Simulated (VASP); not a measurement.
**ZrO2: VASP by hand and through ASE**

Do runs on ZrO2 driven from ASE scripts give what the hand-typed input gives? All runs use r2SCAN. Left out of this account: 1 further run (self-consistent run: it stopped with no message). The start is a cell from a database of measured crystal structures.

Main program and level: VASP 6.6.1; r2SCAN; plane waves and PAW (Zr_sv, O).

## 1. Set-up

Symmetry: P4_2/nmc, No. 137, tetragonal system. Conventional cell: a = 3.596 Å, b = 3.596 Å, c = 5.177 Å, α = 90.00°, β = 90.00°, γ = 90.00°. Zr has 8 O at 2.08 to 2.37 Å nearest. Nearest to O lie 4 Zr at 2.08 to 2.37 Å. Farther neighbours and most contacts between anions are not listed.

Coordinates:

```cif
data_structure
_symmetry_space_group_name_H-M 'P4_2/nmc:1'
_symmetry_Int_Tables_number 137
_cell_length_a 3.5961
_cell_length_b 3.5961
_cell_length_c 5.1770
_cell_angle_alpha 90.000
_cell_angle_beta 90.000
_cell_angle_gamma 90.000
_cell_volume 66.95
loop_
_atom_site_label
_atom_site_type_symbol
_atom_site_symmetry_multiplicity
_atom_site_Wyckoff_symbol
_atom_site_fract_x
_atom_site_fract_y
_atom_site_fract_z
_atom_site_occupancy
Zr1 Zr 2 a 0.00000 0.00000 0.00000 1
O1 O 4 d 0.00000 0.50000 0.20300 1
```

## 2. Reference run

A single point writes out density, ELF and potential. r2SCAN adds the kinetic-energy density, costs more than a GGA and is run with LASPH.

File INCAR:

```
SYSTEM = ZrO2
PREC = Accurate
ENCUT = 520
EDIFF = 1E-06
NELM = 100
ISMEAR = -1
SIGMA = 0.05
LREAL = .FALSE.
ALGO = Normal
METAGGA = R2SCAN
LASPH = .TRUE.
NBANDS = 30
LORBIT = 11
LWAVE = .FALSE.
LCHARG = .TRUE.
ISIF = 2
LELF = .TRUE.
LVHAR = .TRUE.
```

File POSCAR:

```
ZrO2
1.0
    3.5961000000      0.0000000000      0.0000000000
    0.0000000000      3.5961000000      0.0000000000
    0.0000000000      0.0000000000      5.1770000000
Zr O
2 4
Direct
    0.0000000000      0.0000000000      0.0000000000
    0.5000000000      0.5000000000      0.5000000000
    0.0000000000      0.5000000000      0.2030000000
    0.0000000000      0.5000000000      0.7030000000
    0.5000000000      0.0000000000      0.2970000000
    0.5000000000      0.0000000000      0.7970000000
```

File KPOINTS:

```
Automatic mesh
0
Gamma
7 7 5
0 0 0
```

The projector-augmented-wave data sets are Zr_sv and O (PBE family, release 64).

Launch:

```bash
mpirun -np 4 vasp_std
```

The log of the run:

```text
[banner, memory and clock lines left out]
running    4 mpi-ranks, on    1 nodes
 distrk:  each k-point on    4 cores,    1 groups
 distr:  one band on    1 cores,    4 groups

 POSCAR found type information on POSCAR ZrO
 POSCAR found :  2 types and       6 ions
|                                                                             |
|               ----> ADVICE to this user running VASP <----                  |
|                                                                             |
|     You enforced a specific xc type in the INCAR file but a different       |
|     [... a line on the potential file left out ...]
|     I HOPE YOU KNOW WHAT YOU ARE DOING!                                     |
|                                                                             |

 LDA part: xc-table for (None), standard interpolation
|                                                                             |
|           W    W    AA    RRRRR   N    N  II  N    N   GGGG   !!!           |
|           W    W   A  A   R    R  NN   N  II  NN   N  G    G  !!!           |
|           W    W  A    A  R    R  N N  N  II  N N  N  G       !!!           |
|           W WW W  AAAAAA  RRRRR   N  N N  II  N  N N  G  GGG   !            |
|           WW  WW  A    A  R   R   N   NN  II  N   NN  G    G                |
|           W    W  A    A  R    R  N    N  II  N    N   GGGG   !!!           |
|                                                                             |
|     The number of bands has been changed from the values supplied in        |
|     The orbitals not found in the WAVECAR file will be initialized with     |
|     random numbers, which is usually adequate. For correlated               |
|     calculations, however, you should redo the groundstate calculation.     |
|     I found NBANDS = 30. Now, NBANDS = 32.                                  |
|                                                                             |

 POSCAR, INCAR and KPOINTS ok, starting setup
 FFT: planning ... GRIDC
 FFT: planning ... GRID_SOFT
 FFT: planning ... GRID
 WAVECAR not read
 entering main loop
       N       E                     dE             d eps       ncg     rms          rms(c)
DAV:   1     0.387949997255E+03    0.38795E+03   -0.28031E+04  1920   0.157E+03
DAV:   2    -0.923662390555E+02   -0.48032E+03   -0.45966E+03  2480   0.428E+02
DAV:   3    -0.121645935884E+03   -0.29280E+02   -0.29108E+02  2960   0.971E+01
DAV:   4    -0.123510748709E+03   -0.18648E+01   -0.18615E+01  2864   0.189E+01
DAV:   5    -0.123548651520E+03   -0.37903E-01   -0.37901E-01  2656   0.250E+00    0.377E+01
DAV:   6    -0.913566867170E+02    0.32192E+02   -0.33101E+01  2384   0.438E+01    0.117E+01
DAV:   7    -0.918204497063E+02   -0.46376E+00   -0.35150E+00  2496   0.111E+01    0.623E+00
DAV:   8    -0.920825410151E+02   -0.26209E+00   -0.21839E+00  2120   0.879E+00    0.337E+00
DAV:   9    -0.918746749348E+02    0.20787E+00   -0.77252E-01  2696   0.501E+00    0.649E-01
DAV:  10    -0.918740031514E+02    0.67178E-03   -0.23897E-02  2616   0.825E-01    0.345E-01
DAV:  11    -0.918760548952E+02   -0.20517E-02   -0.22242E-02  2272   0.861E-01    0.329E-01
DAV:  12    -0.918744440329E+02    0.16109E-02   -0.70772E-03  2208   0.465E-01    0.475E-02
DAV:  13    -0.918744293235E+02    0.14709E-04   -0.15223E-04  2344   0.919E-02    0.150E-02
DAV:  14    -0.918744280021E+02    0.13214E-05   -0.83611E-06  2568   0.199E-02    0.944E-03
DAV:  15    -0.918744286760E+02   -0.67396E-06   -0.91567E-07  1520   0.867E-03
   1 F= -.91874429E+02 E0= -.91874429E+02  d E =-.110259E-10
```

Elapsed: 2.7 min, on 4 MPI ranks of AMD EPYC 7R43, shared host; peak memory 0.44 GiB.

The logs omit lines about the potential files and the build; timing stands in the text.

From OUTCAR (step 2):

```text
ion  position               nearest neighbor table
   1  0.000  0.000  0.000-   3 2.08   6 2.08   3 2.08   6 2.08   5 2.37   4 2.37   5 2.37   4 2.37
                             2 3.63   2 3.63   2 3.63   2 3.63   2 3.63   2 3.63   2 3.63   2 3.63
   2  0.500  0.500  0.500-   4 2.08   5 2.08   5 2.08   4 2.08   3 2.37   6 2.37   3 2.37   6 2.37
                             1 3.63   1 3.63   1 3.63   1 3.63   1 3.63   1 3.63   1 3.63   1 3.63
   3  0.000  0.500  0.203-   1 2.08   1 2.08   2 2.37   2 2.37
   4  0.000  0.500  0.703-   2 2.08   2 2.08   1 2.37   1 2.37
   5  0.500  0.000  0.297-   2 2.08   2 2.08   1 2.37   1 2.37
   6  0.500  0.000  0.797-   1 2.08   1 2.08   2 2.37   2 2.37

  LATTYP: Found a simple tetragonal cell.
 ALAT       =     3.5961000000
 C/A-ratio  =     1.4396151386

 Subroutine GETGRP returns: Found 16 space group operations
 (whereof  8 operations were pure point group operations)

The static configuration has the point symmetry D_2d.
 The point group associated with its full space group is D_4h.

 Found     30 irreducible k-points:

   k-points           NKPTS =     30   k-points in BZ     NKDIM =     30   number of bands    NBANDS=     32

   dimension x,y,z NGX =    28 NGY =   28 NGZ =   40
   dimension x,y,z NGXF=    56 NGYF=   56 NGZF=   80

   ENCUT  =  520.0 eV  38.22 Ry    6.18 a.u.   6.69  6.69  9.63*2*pi/ulx,y,z

   NELECT =      48.0000    total number of electrons

 k-points in reciprocal lattice and weights: Automatic mesh
   0.00000000  0.00000000  0.00000000       0.004
   0.14285714  0.00000000  0.00000000       0.016
   0.28571429  0.00000000  0.00000000       0.016
   0.42857143  0.00000000  0.00000000       0.016
   0.14285714  0.14285714  0.00000000       0.016
   0.28571429  0.14285714  0.00000000       0.033
   0.42857143  0.14285714  0.00000000       0.033
   0.28571429  0.28571429  0.00000000       0.016
   0.42857143  0.28571429  0.00000000       0.033
[...]
0.42857143  0.28571429  0.40000000       0.065
   0.42857143  0.42857143  0.40000000       0.033

 average (electrostatic) potential at core
       1 -81.3075       2 -81.3075       3 -70.5138       4 -70.5138       5 -70.5138
       6 -70.5138

 E-fermi :   7.3257

 k-point     1 :       0.0000    0.0000    0.0000
  band No.  band energies     occupation
    ...
     20       4.8478      2.00000
     21       5.6169      2.00000
     22       6.0127      2.00000
     23       6.0147      2.00000
     24       6.0147      2.00000
     25      10.6782      0.00000
     26      11.1741      0.00000
     27      11.7709      0.00000
     28      11.9377      0.00000
     29      13.3377      0.00000
    ...

 k-point     2 :       0.1429    0.0000    0.0000
  band No.  band energies     occupation
    ...
     20       4.7836      2.00000
     21       5.5158      2.00000
     22       5.6495      2.00000
     23       5.9631      2.00000
     24       6.0594      2.00000
     25      11.0056      0.00000
     26      11.2960      0.00000
     27      11.6721      0.00000
     28      11.9571      0.00000
     29      13.4446      0.00000
    ...

 k-point     3 :       0.2857    0.0000    0.0000
  band No.  band energies     occupation
    ...
     20       4.3931      2.00000
     21       4.9140      2.00000
     22       5.3886      2.00000
     23       5.9154      2.00000
     24       6.1157      2.00000
     25      11.3005      0.00000
     26      11.3915      0.00000
     27      11.5898      0.00000
     28      12.0104      0.00000
     29      13.5650      0.00000
    ...

  Total        0.6553335      0.6553335      1.0635910      0.0000000      0.0000000      0.0000000
  in kB       15.6830773     15.6830773     25.4532671      0.0000000      0.0000000      0.0000000
  external PRESSURE =      18.9398072 kB  Pullay stress =       0.0000000 kB

  energy-cutoff  :      520.00
  volume of cell :       66.95
      direct lattice vectors                 reciprocal lattice vectors
     3.596100000  0.000000000  0.000000000     0.278079030  0.000000000  0.000000000
     0.000000000  3.596100000  0.000000000     0.000000000  0.278079030  0.000000000
     0.000000000  0.000000000  5.177000000     0.000000000  0.000000000  0.193162063

 POSITION                                       TOTAL-FORCE (eV/Angst)
 -----------------------------------------------------------------------------------
      0.00000      0.00000      0.00000         0.000000     -0.000000     -0.000000
      1.79805      1.79805      2.58850        -0.000000      0.000000     -0.000000
      0.00000      1.79805      1.05093         0.000000     -0.000000     -0.041709
      0.00000      1.79805      3.63943         0.000000     -0.000000     -0.041709
      1.79805      0.00000      1.53757        -0.000000      0.000000      0.041709
      1.79805      0.00000      4.12607         0.000000     -0.000000      0.041709
 -----------------------------------------------------------------------------------
    total drift:                                0.000000      0.000000      0.000000

  FREE ENERGIE OF THE ION-ELECTRON SYSTEM (eV)
  ---------------------------------------------------
  free  energy   TOTEN  =       -91.8744286760 eV

  energy  without entropy=      -91.8744286760  energy(sigma->0) =      -91.87442868

 total charge
# of ion       s       p       d       tot
------------------------------------------
    1        2.170   6.051   1.307   9.528
    2        2.170   6.051   1.307   9.528
    3        1.571   3.568   0.000   5.139
    4        1.571   3.568   0.000   5.139
    5        1.571   3.568   0.000   5.139
    6        1.571   3.568   0.000   5.139
--------------------------------------------------
tot         10.624  26.375   2.614  39.613

[... 3 further parts left out ...]
```

The gap is read on the k-mesh alone, so it is an upper bound where the band edges lie off the mesh. The PAW data sets were made with PBE, which is usual practice but a small mismatch for other functionals.

Numbers from this step:

| Quantity | Value |
| --- | --- |
| SCF cycles | 15 |
| electrons | 48 |
| bands | 32 |
| irreducible k-points | 30 |
| symmetry operations | 16 |
| free energy (TOTEN) | -91.8744 eV |
| Fermi energy | 7.326 eV |
| pressure | 1.894 GPa |
| metallic | no |
| valence top at k | 0.2857, 0.1429, 0 |
| conduction bottom at k | 0, 0, 0 |
| least direct gap at k | 0, 0, 0 |
| gap on the k-mesh | 4.547 eV |
| least direct gap on the k-mesh | 4.663 eV |

Valence density in the ac plane at fractional y = 0.000, with atoms of Zr and O within 0.2 Å of it. It is the smooth field of the valence electrons, not physical close to the nuclei.

Values in e/Å³, 20 rows by 14 columns, each cell a mean:
```
5.2 4.5 2.9 1.3 0.6 0.6 0.7 0.8 0.7 0.5 0.7 1.6 3.2 4.7
3.7 3.0 1.9 0.9 0.8 1.2 2.0 2.4 1.9 1.1 0.7 1.1 2.1 3.2
1.7 1.4 0.9 0.6 1.1 2.4 4.5 5.5 4.1 2.0 0.9 0.7 1.0 1.5
0.5 0.4 0.3 0.5 1.2 3.3 6.4 7.7 5.8 2.8 0.9 0.4 0.3 0.4
0.1 0.1 0.2 0.4 1.0 2.7 5.4 6.6 4.8 2.3 0.8 0.3 0.2 0.1
0.1 0.1 0.1 0.2 0.6 1.5 2.8 3.5 2.5 1.2 0.5 0.2 0.1 0.1
0.0 0.0 0.1 0.1 0.3 0.6 1.0 1.2 0.9 0.5 0.2 0.1 0.1 0.0
0.0 0.0 0.0 0.1 0.1 0.2 0.3 0.4 0.3 0.2 0.1 0.1 0.0 0.0
0.0 0.0 0.0 0.1 0.1 0.1 0.2 0.2 0.2 0.1 0.1 0.1 0.0 0.0
0.0 0.0 0.0 0.1 0.1 0.2 0.2 0.3 0.2 0.2 0.1 0.1 0.0 0.0
0.0 0.0 0.1 0.1 0.2 0.5 0.7 0.8 0.7 0.4 0.2 0.1 0.0 0.0
0.0 0.0 0.1 0.2 0.5 1.1 2.0 2.4 1.8 0.9 0.4 0.1 0.1 0.0
0.0 0.1 0.1 0.3 0.8 2.2 4.4 5.5 4.0 1.8 0.6 0.2 0.1 0.1
0.1 0.1 0.1 0.4 1.1 3.2 6.3 7.7 5.7 2.6 0.8 0.3 0.1 0.1
0.1 0.1 0.2 0.4 1.0 2.7 5.3 6.6 4.8 2.3 0.8 0.3 0.2 0.1
0.3 0.3 0.3 0.3 0.7 1.5 2.8 3.5 2.6 1.3 0.5 0.3 0.3 0.3
1.3 1.0 0.7 0.4 0.4 0.7 1.0 1.2 0.9 0.6 0.4 0.4 0.7 1.1
3.3 2.8 1.7 0.7 0.3 0.3 0.3 0.4 0.3 0.3 0.4 0.9 2.0 3.0
5.0 4.4 2.9 1.2 0.4 0.2 0.2 0.2 0.2 0.2 0.5 1.5 3.2 4.6
5.5 5.0 3.4 1.4 0.4 0.3 0.3 0.3 0.3 0.3 0.6 1.8 3.8 5.2
```
Columns run along a (3.6 Å), rows up along c (5.2 Å). Atoms in or near the plane, at fractional coordinates: Zr at (0.00, 0.00), O at (0.50, 0.30), O at (0.50, 0.80).

ELF in the ac plane at fractional y = 0.000, with atoms of Zr and O within 0.2 Å of it. It is the smooth field of the valence electrons, not physical close to the nuclei.

Ten even steps from '_' (0.01) to '@' (0.83), each cell a mean:
```
%%@@@@++::++##%%##==::**@@@@
@@@@##--==%%@@@@@@%%--==%%@@
%%##==::##@@%%##@@@@**::++%%
--::..==@@@@**==##@@%%--..::
____..++@@@@%%**%%@@%%--____
____..==%%@@@@@@@@@@##--____
______::**%%@@@@@@##++::____
________::--==++==--..______
____________......__________
________..::::::::::..______
____..--++##%%%%%%##++::____
____::++%%@@@@@@@@@@##==..__
____::**@@@@%%##%%@@%%++::__
____::**@@@@**==##@@@@++..__
____..++@@@@%%**%%@@%%==..__
::....::##@@@@@@@@@@**::....
##**==..--##@@@@@@##::::==##
@@@@%%==..::==++==::..++@@@@
@@@@@@##..__......__::%%@@@@
%%@@@@##::..::::::..--%%@@%%
```
Columns run along a (3.6 Å), rows up along c (5.2 Å). Atoms in or near the plane, at fractional coordinates: Zr at (0.00, 0.00), O at (0.50, 0.30), O at (0.50, 0.80).

Electrostatic potential energy in the ac plane at fractional y = 0.000, with atoms of Zr and O within 0.2 Å of it. With pseudopotentials it is smooth inside the atoms' cores, unlike the true potential.

Ten even steps from '0' (-65 eV) to '9' (4 eV), each cell a mean:
```
00147999997300
01258866788520
33578622368753
67888422258887
89998522269999
99999854589999
99999998999999
99999999999999
99999999999999
99999999999999
99999999999999
99999866799999
99999622379999
99998422259999
89998522269999
77899854589987
44689998999764
01368999998531
00147999997310
00037999996300
```
Columns run along a (3.6 Å; values clipped at the 3rd and 97th percentile), rows up along c (5.2 Å). Atoms in or near the plane, at fractional coordinates: Zr at (0.00, 0.00), O at (0.50, 0.30), O at (0.50, 0.80).

The pressure is 1.89 GPa and the largest force 0.042 eV/Å, so the cell is not at a minimum at these settings.

(Part 1 of 3 ends here.)

[Lines on the potential files, build, host, timing and source positions are cut from VASP's logs without a mark.]

[Logs are printed without paths, hosts, clocks, repeated set-up lines and the standing remarks that a program may print on its own settings, such as how far it seeks lower states.]

[Hosts, paths, dates, database ids (printed as entryN), source tags and the programs' standing remarks are cut or masked in the printed files.]

[A measured line is paired with the nearest computed mode of its activity, which favours agreement.]

[In band tables of VASP the shares of atoms and orbitals are scaled to a sum of 1 inside the atoms' spheres.]
